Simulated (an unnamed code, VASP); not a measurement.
# C (amorphous carbon): VASP beside the unnamed code

Aim: how closely do two programs agree when they are given the same cell, functional and k mesh? The cell is taken from a series of runs on this material, whose earlier steps may have relaxed, scaled, displaced or heated it; both programs get it as it stands.

Calculated with the unnamed code; plane waves, with VASP 6.6.1 beside it; PBE.

## (1) Starting point

The cell holds 100 atoms: 100 C. Cell: a = 8.808 Å, b = 8.808 Å, c = 8.808 Å, α = 90.0°, β = 90.0°, γ = 90.0°. As first built, before any earlier steps moved the atoms or strained the cell (in the runner's words): 100 atoms (100 C) placed at random at 2.92 g/cm^3, melted at 6000 K for 10 ps at fixed volume with the Tersoff potential (Tersoff, Phys. Rev. B 39, 5566 (1989)). Quenched from 6000 K to 300 K at 100 K/ps and fixed volume, held 5 ps, then minimised at fixed cell.

## (2) the unnamed code: single point, PBE

The unnamed code runs on its default PAW (the set named soft_2) files.

With cell and atoms fixed, the geometry can't cause a difference; cores, projectors, grids and the points listed under the comparison can.

File input.yaml:

```yaml
crystal:
  lattice:
    - [8.8077, 0.0, 0.0]
    - [0.0, 8.8077, 0.0]
    - [0.0, 0.0, 8.8077]
  atoms:
    - { symbol: C, position: [0.66621, 0.75259, 0.83755] }
    - { symbol: C, position: [0.86239, 0.74927, 0.57293] }
    - { symbol: C, position: [0.08242, 0.4256, 0.76141] }
    - { symbol: C, position: [0.8746, 0.78303, 0.09268] }
    - { symbol: C, position: [0.0339, 0.19775, 0.40852] }
    - { symbol: C, position: [0.48233, 0.56666, 0.23955] }
    - { symbol: C, position: [0.05992, 0.10607, 0.04344] }
    - { symbol: C, position: [0.59827, 0.69401, 0.42438] }
    - { symbol: C, position: [0.42351, 0.92528, 0.64719] }
    - { symbol: C, position: [0.85834, 0.93951, 0.90667] }
    - { symbol: C, position: [0.46605, 0.5983, 0.68586] }
    - { symbol: C, position: [0.44529, 0.30332, 0.2021] }
    - { symbol: C, position: [0.17654, 0.42632, 0.52589] }
    - { symbol: C, position: [0.86967, 0.24331, 0.7593] }
    - { symbol: C, position: [0.45091, 0.21669, 0.06459] }
    - { symbol: C, position: [0.8596, 0.45606, 0.14766] }
    - { symbol: C, position: [0.50414, 0.7016, 0.80874] }
    - { symbol: C, position: [0.58836, 0.7852, 0.10884] }
    - { symbol: C, position: [0.76131, 0.10963, 0.1193] }
    - { symbol: C, position: [0.76218, 0.09137, 0.29602] }
    - { symbol: C, position: [0.67286, 0.38153, 0.89076] }
    - { symbol: C, position: [0.88743, 0.0973, 0.4156] }
    - { symbol: C, position: [0.25519, 0.49093, 0.11926] }
    - { symbol: C, position: [0.11853, 0.91759, 0.7907] }
    - { symbol: C, position: [0.61718, 0.31311, 0.4753] }
    - { symbol: C, position: [0.5708, 0.15471, 0.4928] }
    - { symbol: C, position: [0.73468, 0.71585, 0.16354] }
    - { symbol: C, position: [0.77203, 0.13442, 0.68709] }
    - { symbol: C, position: [0.74757, 0.56092, 0.09436] }
    - { symbol: C, position: [0.19618, 0.51589, 0.66873] }
[... 64 atom lines left out ...]
    - { symbol: C, position: [0.79552, 0.65362, 0.82838] }
    - { symbol: C, position: [0.02359, 0.33308, 0.50953] }
    - { symbol: C, position: [0.93801, 0.36266, 0.01832] }
    - { symbol: C, position: [0.58816, 0.01724, 0.89669] }
    - { symbol: C, position: [0.8209, 0.31014, 0.90055] }
    - { symbol: C, position: [0.31363, 0.00484, 0.0081] }
kpoints:
  mp_grid: { grid: [1, 1, 1] }
hamiltonian:
  xc: pbe
scf:
  occupations: { method: fermi_dirac, width: 0.05 }
output:
  forces: true
  eigenvalues: true
  populations: true
  stress: true
```

Started as:

```bash
$ dft run input.yaml --threads 4 --pin off --max-ram 8192MiB --backend cpu --events-out ev --progress --plain --runs-dir out
```

Numbers of over 12 decimals in the logs are rounded to 6 here.

Log:

```text
Engine: dft, x86_64-unknown-linux-gnu
Pseudopotentials: kind: paw
Pseudopotential: C, paw, valence charge 4, recommended cutoff 420 eV (normal), C.paw
Functional definition: PBE
  parameter kappa = 0.804
  parameter beta = 0.066725
  exchange = pbe_x(kappa = kappa, mu = beta*pi^2/3)
  correlation = pbe_c(beta = beta)
Crystal: 100 atoms, lattice volume = 683.262 Å³
Basis set: ecut = 420 eV, 13301 PW (Γ), exchange–correlation on 120×120×120 points (8 copies of the dense FFT grid, shifted against one another)
Bands: 300, of which v1, the nominal top of the filled ones, is band 200 counted from 1 (199 counted from 0)
Symmetry: 1 space group operations
Space group: P1 (ITA 1), of the structure as read, at distance tolerance 8.8e-5 Å
k-points: 1
Non-local potential: C, projectors of the file, l = 0: 2, l = 1: 2, l = 2: 1
PAW form: soft (Blöchl's): semilocal exchange-correlation on the pseudo side does not see the compensation charge
PAW one-centre angular grid: C, 110 points (default); XC on 64 Gauss nodes
Initial density: superposition of atomic densities (neutral atoms: chi_scale 0, normalization atom), corrected by the library's trained network
Initial wavefunctions: pseudopotential atomic-orbital guess
Functional: x = pbe(κ = 0.804, μ = 0.219515), c = pbe(β = 0.066725)
SCF iter   1: F=—  HF=-24990.021248 eV  |F-HF|=—  |Δ(HF+E_count)|=         —  Δρ=1.83e-2  dr2=3.58e0  ethr=1.77e-3  ⟨swp⟩=6.0  Hψ=1242  notcnv=0  defer=71
preconditioner: auto → Kerker (q_TF=auto, 2.495 Å⁻¹)  [metal: Δε(μ)=0.101 eV  Ē_g=14.770 eV  σ=0.050 eV  W_gap=0.46  n_scr=178 (ndim 8)  ℏωp=28.4 eV  f_vac=0.001  D(μ)=22.43/eV (n_scr^D=170)]
SCF iter   2: F=—  HF=-24989.681952 eV  |F-HF|=—  |Δ(HF+E_count)|=   3.39e-1  Δρ=9.49e-3  dr2=1.23e0  ethr=8.96e-4  ⟨swp⟩=1.0  Hψ=345  notcnv=0  defer=72
SCF iter   3: F=—  HF=-24989.505152 eV  |F-HF|=—  |Δ(HF+E_count)|=   1.77e-1  Δρ=2.09e-3  dr2=4.75e-2  ethr=3.08e-4  ⟨swp⟩=3.0  Hψ=384  notcnv=0  defer=72
SCF iter   4: F=—  HF=-24989.498492 eV  |F-HF|=—  |Δ(HF+E_count)|=   6.66e-3  Δρ=5.74e-4  dr2=4.96e-3  ethr=1.19e-5  ⟨swp⟩=3.0  Hψ=421  notcnv=0  defer=73
SCF iter   5: F=—  HF=-24989.498124 eV  |F-HF|=—  |Δ(HF+E_count)|=   3.67e-4  Δρ=1.81e-4  dr2=5.09e-4  ethr=1.24e-6  ⟨swp⟩=3.0  Hψ=359  notcnv=0  defer=73
SCF iter   6: F=—  HF=-24989.498112 eV  |F-HF|=—  |Δ(HF+E_count)|=   1.24e-5  Δρ=5.16e-5  dr2=5.39e-5  ethr=1.27e-7  ⟨swp⟩=3.0  Hψ=453  notcnv=0  defer=73
SCF iter   7: F=—  HF=-24989.497789 eV  |F-HF|=—  |Δ(HF+E_count)|=   3.23e-4  Δρ=1.64e-5  dr2=5.92e-6  ethr=1.35e-8  ⟨swp⟩=3.0  Hψ=504  notcnv=0  defer=76
SCF iter   8: F=—  HF=-24989.497789 eV  |F-HF|=—  |Δ(HF+E_count)|=   4.86e-7  Δρ=4.91e-6  dr2=5.05e-7  ethr=1.48e-9  ⟨swp⟩=3.0  Hψ=459  notcnv=0  defer=76
SCF iter   9: F=-24989.497789 eV  HF=-24989.497789 eV  |F-HF|=2.49e-8  |Δ(HF+E_count)|=   4.06e-8  Δρ=1.60e-6  dr2=5.48e-8  ethr=2.50e-11  ⟨swp⟩=17.0  Hψ=1645  notcnv=0
SCF 1 converged in 9 iterations: F = -24989.497789 eV  dr2 = 5.48e-8
  greatest PAW one-centre occupation: 0.689 electrons in one spin orbital (limit 2), on the C atom at site 1 (counted from 0), in its partial waves of l = 0
SCF converged after 9 iterations
Free energy (F): -24989.497789 eV
Harris-Foulkes:  -24989.497789 eV  (|F-HF|=2.49e-8)
Internal energy: -24989.252352 eV  (E = F + TS)
E sigma→0 (E₀):  -24989.375071 eV
Entropy (-TS):   -0.245437 eV (-2.454 meV/atom)
Fermi energy:    10.710199 eV
--- Per-component energies (eV) ---
  E_band       = 631.125813
  E_kinetic    = 9042.861425
  E_local      = -9434.216802  (includes V_loc(G=0)·N_el)
  E_nonlocal   = 2705.511110
  E_hartree    = 2457.537767
  E_xc         = -4798.800552
  E_vxc        = -5948.486923  (∫ρ·V_xc dr)
  E_paw        = -9909.748816  (= ΣΔE_a)
  E_vpaw       = -649.620925  (= ΣTr[D̂ρ^β])
  E_aug_tail   = 0.000719  (compensation charges beyond the density's cutoff)
  E_ewald      = -15052.397203
  E_smearing   = -0.245437  (= −TS)
  E_closure    = -0.000000  (closes the sum)
  Σ components = -24989.497789   (vs F -24989.497789, Δ=0.00e0)
--- Forces (eV/Å), atoms counted from 1 ---
  atom   1  C      0.22403921     2.40729486    -0.55505850
  atom   2  C      1.01742887    -1.07445471     3.32542728
  atom   3  C     -1.49496974    -0.88460757    -1.23784973
  atom   4  C      2.64256409     0.26200924     0.27385632
  atom   5  C     -0.16871568    -0.56343561    -0.76034125
  atom   6  C     -2.43276828    -1.29676087     1.17643092
  atom   7  C     -2.02878242    -1.44715166     0.19987326
  atom   8  C      0.81696175     0.18778425     0.08581880
  atom   9  C      0.38619068    -0.12384188    -1.67424577
  atom  10  C      0.14333160     2.52825013     0.62208626
  atom  11  C      1.02123256    -0.22549708    -1.64437125
  atom  12  C     -3.44006273    -1.44442407     0.25805710
  atom  13  C      1.03733060     0.43505182    -1.99445709
[...]
atom  38  C      1.16311994    -1.46825743    -0.10115474
  atom  39  C      0.79834591     0.26435092    -0.50963188
  atom  40  C     -0.42414042    -0.39532912    -0.01384474
  atom  41  C      0.26846031    -0.49892964    -0.04244704
  atom  42  C      0.63761438     0.06495099     0.45631577
  atom  43  C     -0.88582746     1.45548925    -0.47765639
  atom  44  C      1.37710007     0.21988541     0.73569437
  atom  45  C      0.59434487     1.90815796    -0.92944820
  atom  46  C      0.05721371    -1.70934416    -2.43319637
  atom  47  C     -1.74811491    -0.79261202     0.29369087
  atom  48  C      1.48042187     0.94479576    -2.87975763
[...]
atom  93  C      0.07366488     1.54823010     0.22508343
  atom  94  C     -0.67228446     0.42608006    -0.59925577
  atom  95  C      1.15817058     1.38338825     1.40677442
  atom  96  C      1.86118052     0.43741721     3.04460570
  atom  97  C     -1.22272754     0.72617091     0.52954324
  atom  98  C     -1.32131767     0.79017100     0.47605528
  atom  99  C     -1.11190055     1.08347759     0.53941883
  atom 100  C      1.42111089     0.80677184     0.71007269
  max |Σ_I F_I| component: 1.64e-5 eV/Å
--- Stress (GPa, compression-positive) ---
        6.161990      -6.116121       2.750801
       -6.116121       4.551280      11.896053
        2.750800      11.896052       1.386409
  P = ⅓ Tr σ = 4.0332 GPa (40.332 kbar)
--- Band table (eV) ---
  k-point 0: bands = [... 196 lower, 10.4506, 10.5519, 10.6000, 10.6952, 10.7407, 10.7753, 10.9516, 11.1006, ... 96 higher]
--- Löwdin populations: 100 sites ---
  site symbol       q [e]
     0      C      3.9111
     1      C      3.9382
     2      C      3.9787
     3      C      3.9890
     4      C      3.9566
     5      C      3.9538
     6      C      3.9857
     7      C      3.9554
     8      C      4.0147
     9      C      3.9499
    10      C      4.0116
    11      C      3.9948
    12      C      3.9588
    13      C      3.9886
    14      C      3.9932
    15      C      4.0279
    16      C      3.9597
    17      C      3.9357
    18      C      4.0311
    19      C      3.9942
    20      C      3.9902
    21      C      3.9611
    22      C      4.0128
    23      C      3.9758
[...]
92      C      3.9798
    93      C      4.0490
    94      C      4.0264
    95      C      3.9448
    96      C      3.9606
    97      C      3.9669
    98      C      3.9973
    99      C      3.9748
  spilling = 0.006657 (of n_electrons = 400.000000)
```

It took 5.5 s on 4 threads of Intel Xeon Platinum 8559C (Emerald Rapids), shared host; peak memory 0.97 GiB.

In the SCF lines HF is the Harris–Foulkes energy and dr2 the Hartree energy of the density residual, in eV; the loop may stop once dr2 is under the threshold and the program's other checks hold. Hψ counts applications of the Hamiltonian.

The run ends at a pressure of 4.03 GPa, with forces up to 3.8 eV/Å.

## (3) VASP: single point, PBE

The same cell, functional, mesh and smearing now go to VASP, with its own data sets.

Lines of VASP's logs that name or quote its potential files are left out.

File INCAR:

```
SYSTEM = C
PREC = Accurate
ENCUT = 600
EDIFF = 1E-06
NELM = 120
ISMEAR = -1
SIGMA = 0.05
LREAL = Auto
ALGO = Normal
GGA = PE
NBANDS = 272
LORBIT = 11
LWAVE = .FALSE.
LCHARG = .FALSE.
ISIF = 2
LASPH = .TRUE.
GGA_COMPAT = .FALSE.
NCORE = 2
```

File POSCAR:

```
C
1.0
    8.8077000000      0.0000000000      0.0000000000
    0.0000000000      8.8077000000      0.0000000000
    0.0000000000      0.0000000000      8.8077000000
C
100
Direct
    0.6662100000      0.7525900000      0.8375500000
    0.8623900000      0.7492700000      0.5729300000
    0.0824200000      0.4256000000      0.7614100000
    0.8746000000      0.7830300000      0.0926800000
    0.0339000000      0.1977500000      0.4085200000
    0.4823300000      0.5666600000      0.2395500000
    0.0599200000      0.1060700000      0.0434400000
    0.5982700000      0.6940100000      0.4243800000
    0.4235100000      0.9252800000      0.6471900000
    0.8583400000      0.9395100000      0.9066700000
    0.4660500000      0.5983000000      0.6858600000
    0.4452900000      0.3033200000      0.2021000000
    0.1765400000      0.4263200000      0.5258900000
    0.8696700000      0.2433100000      0.7593000000
    0.4509100000      0.2166900000      0.0645900000
    0.8596000000      0.4560600000      0.1476600000
    0.5041400000      0.7016000000      0.8087400000
    0.5883600000      0.7852000000      0.1088400000
    0.7613100000      0.1096300000      0.1193000000
    0.7621800000      0.0913700000      0.2960200000
    0.6728600000      0.3815300000      0.8907600000
    0.8874300000      0.0973000000      0.4156000000
    0.2551900000      0.4909300000      0.1192600000
    0.1185300000      0.9175900000      0.7907000000
    0.6171800000      0.3131100000      0.4753000000
    0.5708000000      0.1547100000      0.4928000000
    0.7346800000      0.7158500000      0.1635400000
    0.7720300000      0.1344200000      0.6870900000
    0.7475700000      0.5609200000      0.0943600000
    0.1961800000      0.5158900000      0.6687300000
[... 64 atom lines left out ...]
    0.7955200000      0.6536200000      0.8283800000
    0.0235900000      0.3330800000      0.5095300000
    0.9380100000      0.3626600000      0.0183200000
    0.5881600000      0.0172400000      0.8966900000
    0.8209000000      0.3101400000      0.9005500000
    0.3136300000      0.0048400000      0.0081000000
```

File KPOINTS:

```
Automatic mesh
0
Gamma
1 1 1
0 0 0
```

PAW data sets: C (PBE family, release 64).

Started as:

```bash
$ mpirun -np 8 vasp_gam
```

Log:

```text
[banner, memory and clock lines left out]
running    8 mpi-ranks, on    1 nodes
[...]
LDA part: xc-table for (Slater+PW92), standard interpolation
 POSCAR, INCAR and KPOINTS ok, starting setup
[...]
entering main loop
       N       E                     dE             d eps       ncg     rms          rms(c)
DAV:   1     0.285606394718E+04    0.28561E+04   -0.26128E+05   544   0.169E+03
DAV:   2    -0.581164876827E+03   -0.34372E+04   -0.32094E+04   696   0.357E+02
DAV:   3    -0.849112234022E+03   -0.26795E+03   -0.25677E+03   664   0.943E+01
DAV:   4    -0.856524759003E+03   -0.74125E+01   -0.73353E+01   656   0.164E+01
[...]
DAV:  17    -0.818223846569E+03   -0.20640E-04   -0.42752E-05   624   0.152E-02    0.143E-02
DAV:  18    -0.818223848993E+03   -0.24233E-05   -0.14480E-05   632   0.894E-03    0.622E-03
DAV:  19    -0.818223849447E+03   -0.45417E-06   -0.27797E-06   448   0.419E-03
   1 F= -.81822385E+03 E0= -.81810123E+03  d E =-.245232E+00
```

OUTCAR, selected parts (step 3):

```text
  FREE ENERGIE OF THE ION-ELECTRON SYSTEM (eV)
  ---------------------------------------------------
  free  energy   TOTEN  =      -818.2238494470 eV

  energy  without entropy=     -817.9786178745  energy(sigma->0) =     -818.10123366
```

The run ends at a pressure of 4.04 GPa, with forces up to 3.8 eV/Å.

## (4) Comparison

Known differences besides the potentials themselves: the cutoff is 420 eV in the unnamed code and 600 eV in VASP (PREC = Accurate, projectors in real space). Total energies have different zeros and are not compared.

Compared:

| quantity | unnamed code | VASP | difference |
| --- | --- | --- | --- |
| pressure (GPa) | 4.03 | 4.04 | -0.01 |

Forces on 10 of the 100 atoms, those with the largest forces and the largest differences (eV/Å; atoms numbered as in POSCAR):

| atom | unnamed code x, y, z | VASP x, y, z |
| --- | --- | --- |
| C2 | 1.017, -1.074, 3.325 | 1.012, -1.071, 3.332 |
| C12 | -3.440, -1.444, 0.258 | -3.455, -1.459, 0.259 |
| C23 | -0.968, -0.038, 0.678 | -0.942, -0.014, 0.685 |
| C25 | -0.463, -3.644, 0.898 | -0.472, -3.650, 0.903 |
| C34 | -0.776, -3.061, 1.085 | -0.787, -3.064, 1.066 |
| C43 | -0.886, 1.455, -0.478 | -0.871, 1.466, -0.510 |
| C48 | 1.480, 0.945, -2.880 | 1.482, 0.962, -2.907 |
| C65 | 1.876, 2.304, -1.672 | 1.877, 2.314, -1.656 |
| C69 | -0.550, -1.374, 0.914 | -0.575, -1.372, 0.888 |
| C96 | 1.861, 0.437, 3.045 | 1.870, 0.437, 3.054 |

The forces differ by 13 meV/Å r.m.s., which is 1.1 % of the r.m.s. force of 1.237 eV/Å (both taken over all components).

## (5) Outcome

```
r.m.s. force difference (single point, PBE) : 1.1 % of the r.m.s. force
```

The r.m.s. force difference is 1.1 % of the r.m.s. force (single point, PBE), within the 3 % picked in this series as the mark of a large difference. How closely two codes agree says nothing of how well the functional describes the real material.

[Lines on the potential files, build, host, timing and source positions are cut from VASP's logs without a mark.]

[Logs are printed without paths, hosts, clocks, repeated set-up lines and the standing remarks that a program may print on its own settings, such as how far it seeks lower states.]

[Hosts, paths, dates, database ids (printed as entryN), source tags and the programs' standing remarks are cut or masked in the printed files.]

[VASP runs that did not converge can be left out without a line of their own.]
